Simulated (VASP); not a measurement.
# GeSb2Te4 (R3m) in VASP: settings compared, part 2 of 2

VASP 6.6.1. The steps go on from the part before.

## Step 5: Single point, PBE-based global hybrid with 60 % exact exchange

The input, POSCAR:

```
GeSb2Te4
1.0
    2.1547300807      1.2440339921     13.8970814052
   -2.1547300807      1.2440339921     13.8970814052
    0.0000000000     -2.4880679842     13.8970814052
Ge Sb Te
1 2 4
Direct
    0.5704570000      0.5704570000      0.5704570000
    0.4265280000      0.4265280000      0.4265280000
    0.9979880000      0.9979880000      0.9979880000
    0.8697700000      0.8697700000      0.8697700000
    0.1341650000      0.1341650000      0.1341650000
    0.7113700000      0.7113700000      0.7113700000
    0.2897210000      0.2897210000      0.2897210000
```

The input, INCAR.step1:

```
SYSTEM = GeSb2Te4
ALGO = Normal
EDIFF = 1E-5
ENCUT = 520
GGA = PE
ISIF = 2
ISMEAR = 0
LASPH = .True.
LCHARG = .False.
LREAL = .False.
LUSENCCL = .False.
LWAVE = .True.
NBANDS = 33
NELM = 80
PREC = Accurate
SIGMA = 0.01
```

The input, INCAR.step2:

```
SYSTEM = GeSb2Te4
AEXX = 0.6
ALGO = Normal
EDIFF = 1E-6
ENCUT = 520
GGA = PE
ISIF = 2
ISMEAR = 0
ISTART = 1
LASPH = .True.
LCHARG = .False.
LHFCALC = .True.
LREAL = .False.
LUSENCCL = .False.
LWAVE = .False.
NBANDS = 33
NELM = 80
PREC = Accurate
PRECFOCK = Fast
SIGMA = 0.01
```

The input, KPOINTS:

```
k-points
0
Gamma
  4 4 4
  0 0 0
```

Potentials or basis: VASP PAW PBE potentials, release 64 (Ge_d, Sb, Te).

Launch:

```
$ cat potpaw_PBE.64/Ge_d/POTCAR potpaw_PBE.64/Sb/POTCAR potpaw_PBE.64/Te/POTCAR > POTCAR
$ cp INCAR.step1 INCAR
$ mpirun -np 1 vasp_std > vasp.out
$ cp INCAR.step2 INCAR
$ mpirun -np 1 vasp_std > vasp.out
```

OUTCAR:

```text
SYSTEM = GeSb2Te4
   AEXX = 0.6
   EDIFF = 1E-6
   ENCUT = 520
   GGA = PE
   ISIF = 2
   ISMEAR = 0
   ISTART = 1
   LASPH = .True.
   LHFCALC = .True.
   LREAL = .False.
   NELM = 80
   PREC = Accurate
   PRECFOCK = Fast

 ion  position               nearest neighbor table
   1  0.570  0.570  0.570-   4 2.86   4 2.86   4 2.86
   2  0.427  0.427  0.427-   5 3.02   5 3.02   5 3.02   6 3.21   6 3.21   6 3.21
   3  0.998  0.998  0.998-   7 3.03   7 3.03   7 3.03   6 3.16   6 3.16   6 3.16
[... 676 lines left out ...]
  -------------------------------------------------------------------------------------
  Total       -8.8978765     -8.8978765     -8.2298854      0.0000000      0.0000000      0.0000000
  in kB      -63.7818310    -63.7818310    -58.9935320      0.0000000      0.0000000      0.0000000
  external PRESSURE =     -62.1857313 kB  Pullay stress =       0.0000000 kB

 VOLUME and BASIS-vectors are now :
 -----------------------------------------------------------------------------
  energy-cutoff  :      520.00
  volume of cell :      223.51
      direct lattice vectors                 reciprocal lattice vectors
     2.154730081  1.244033992 13.897081405     0.232047626  0.133972759  0.023985852
    -2.154730081  1.244033992 13.897081405    -0.232047626  0.133972759  0.023985852
     0.000000000 -2.488067984 13.897081405     0.000000000 -0.267945519  0.023985852

 POSITION                                       TOTAL-FORCE (eV/Angst)
 -----------------------------------------------------------------------------------
      0.00000      0.00000     23.78306         0.000000      0.000000     -0.751289
      0.00000      0.00000     17.78248         0.000000      0.000000      0.850128
      0.00000      0.00000     41.60736         0.000000      0.000000     -0.602958
      0.00000      0.00000     36.26179         0.000000      0.000000      0.825725
      0.00000      0.00000      5.59351         0.000000      0.000000     -1.424261
      0.00000      0.00000     29.65790         0.000000      0.000000     -0.191064
      0.00000      0.00000     12.07883         0.000000      0.000000      1.293718
 -----------------------------------------------------------------------------------
    total drift:                                0.000000      0.000001     -0.000940

  FREE ENERGIE OF THE ION-ELECTRON SYSTEM (eV)
  ---------------------------------------------------
  free  energy   TOTEN  =       -52.6364377578 eV

  energy  without entropy=      -52.6364377578  energy(sigma->0) =      -52.63643776
```

OUTCAR.step1:

```text
SYSTEM = GeSb2Te4
   EDIFF = 1E-5
   ENCUT = 520
   GGA = PE
   ISIF = 2
   ISMEAR = 0
   LASPH = .True.
   LREAL = .False.
[... 695 lines left out ...]
      0.00000      0.00000      5.59351         0.000000      0.000000     -0.065000
      0.00000      0.00000     29.65790         0.000000      0.000000      0.008280
      0.00000      0.00000     12.07883         0.000000      0.000000      0.071081
 -----------------------------------------------------------------------------------
    total drift:                               -0.000000     -0.000000      0.001202

  FREE ENERGIE OF THE ION-ELECTRON SYSTEM (eV)
  ---------------------------------------------------
  free  energy   TOTEN  =       -26.1769766840 eV

  energy  without entropy=      -26.1769766840  energy(sigma->0) =      -26.17697668
```

OSZICAR.step1:

```text
N       E                     dE             d eps       ncg     rms          rms(c)
DAV:   1     0.351476784322E+03    0.35148E+03   -0.18315E+04  1013   0.165E+03
DAV:   2     0.242688605109E+02   -0.32721E+03   -0.30898E+03   971   0.425E+02
DAV:   3    -0.237263059715E+02   -0.47995E+02   -0.45812E+02  1068   0.116E+02
DAV:   4    -0.262813895488E+02   -0.25551E+01   -0.25303E+01   993   0.319E+01
DAV:   5    -0.263687018371E+02   -0.87312E-01   -0.87106E-01  1183   0.617E+00    0.987E+00
DAV:   6    -0.261755109562E+02    0.19319E+00   -0.22372E-01  1144   0.339E+00    0.696E+00
DAV:   7    -0.261999860729E+02   -0.24475E-01   -0.23302E-01  1012   0.293E+00    0.118E+00
DAV:   8    -0.261777190562E+02    0.22267E-01   -0.64152E-02   995   0.176E+00    0.502E-01
DAV:   9    -0.261768919105E+02    0.82715E-03   -0.17364E-02   993   0.579E-01    0.412E-01
DAV:  10    -0.261768544492E+02    0.37461E-04   -0.33498E-03  1053   0.221E-01    0.216E-01
DAV:  11    -0.261769668708E+02   -0.11242E-03   -0.41506E-04  1015   0.940E-02    0.982E-02
DAV:  12    -0.261769766840E+02   -0.98132E-05   -0.75885E-05   974   0.486E-02
   1 F= -.26176977E+02 E0= -.26176977E+02  d E =-.253851E-27
```

Wall time 27 min (1 × NVIDIA H100 80GB with 1 thread of AMD EPYC 7R13 (Zen 3), shared host); peak memory 2.4 GiB.

What came out:

| Item | Value |
| --- | --- |
| Free energy | -52.6364 eV |
| Pressure | -6.2 GPa |
| Largest force | 1.424 eV/Å |
| Band gap on the k mesh | 1.74 eV |

Forces on the atoms (eV/Å):
```
Ge   0.000  0.000 -0.751
Sb   0.000  0.000  0.850
Sb   0.000  0.000 -0.603
Te   0.000  0.000  0.826
Te   0.000  0.000 -1.424
Te   0.000  0.000 -0.191
Te   0.000  0.000  1.294
```

Caveat: the k points lie up to 0.42 Å⁻¹ apart; the PAW data sets were made with another functional, which shifts forces and pressure a little; spin-orbit coupling is left out, which moves the levels of the heavy elements. A k mesh can miss the band edges.

## Step 6: Summary

| level | share of exact exchange | gap on the mesh (eV) | pressure (GPa) | largest force (eV/Å) |
| --- | --- | --- | --- | --- |
| PBE-based global hybrid with 15 % exact exchange | 0.15 | 0.69 | -1.2 | 0.35 |
| PBE-based global hybrid with 35 % exact exchange | 0.35 | 1.07 | -3.1 | 0.75 |
| PBE-based global hybrid with 40 % exact exchange | 0.4 | 1.19 | -3.6 | 0.87 |
| PBE-based global hybrid with 60 % exact exchange | 0.6 | 1.74 | -6.2 | 1.42 |

Alike in all rows: task single point; potentials or basis VASP PAW PBE potentials, release 64 (Ge_d, Sb, Te); no spin polarisation; cell as given; k mesh 4 × 4 × 4; cutoff (eV) 520; smearing gaussian 0.01 eV.

Caveats: all runs use coarse meshes; the PAW data sets were made with another functional, which shifts forces and pressure a little; spin-orbit coupling is left out, which moves the levels of the heavy elements.

Total energies depend on the potentials used, so only differences within one code and one set of settings carry meaning.
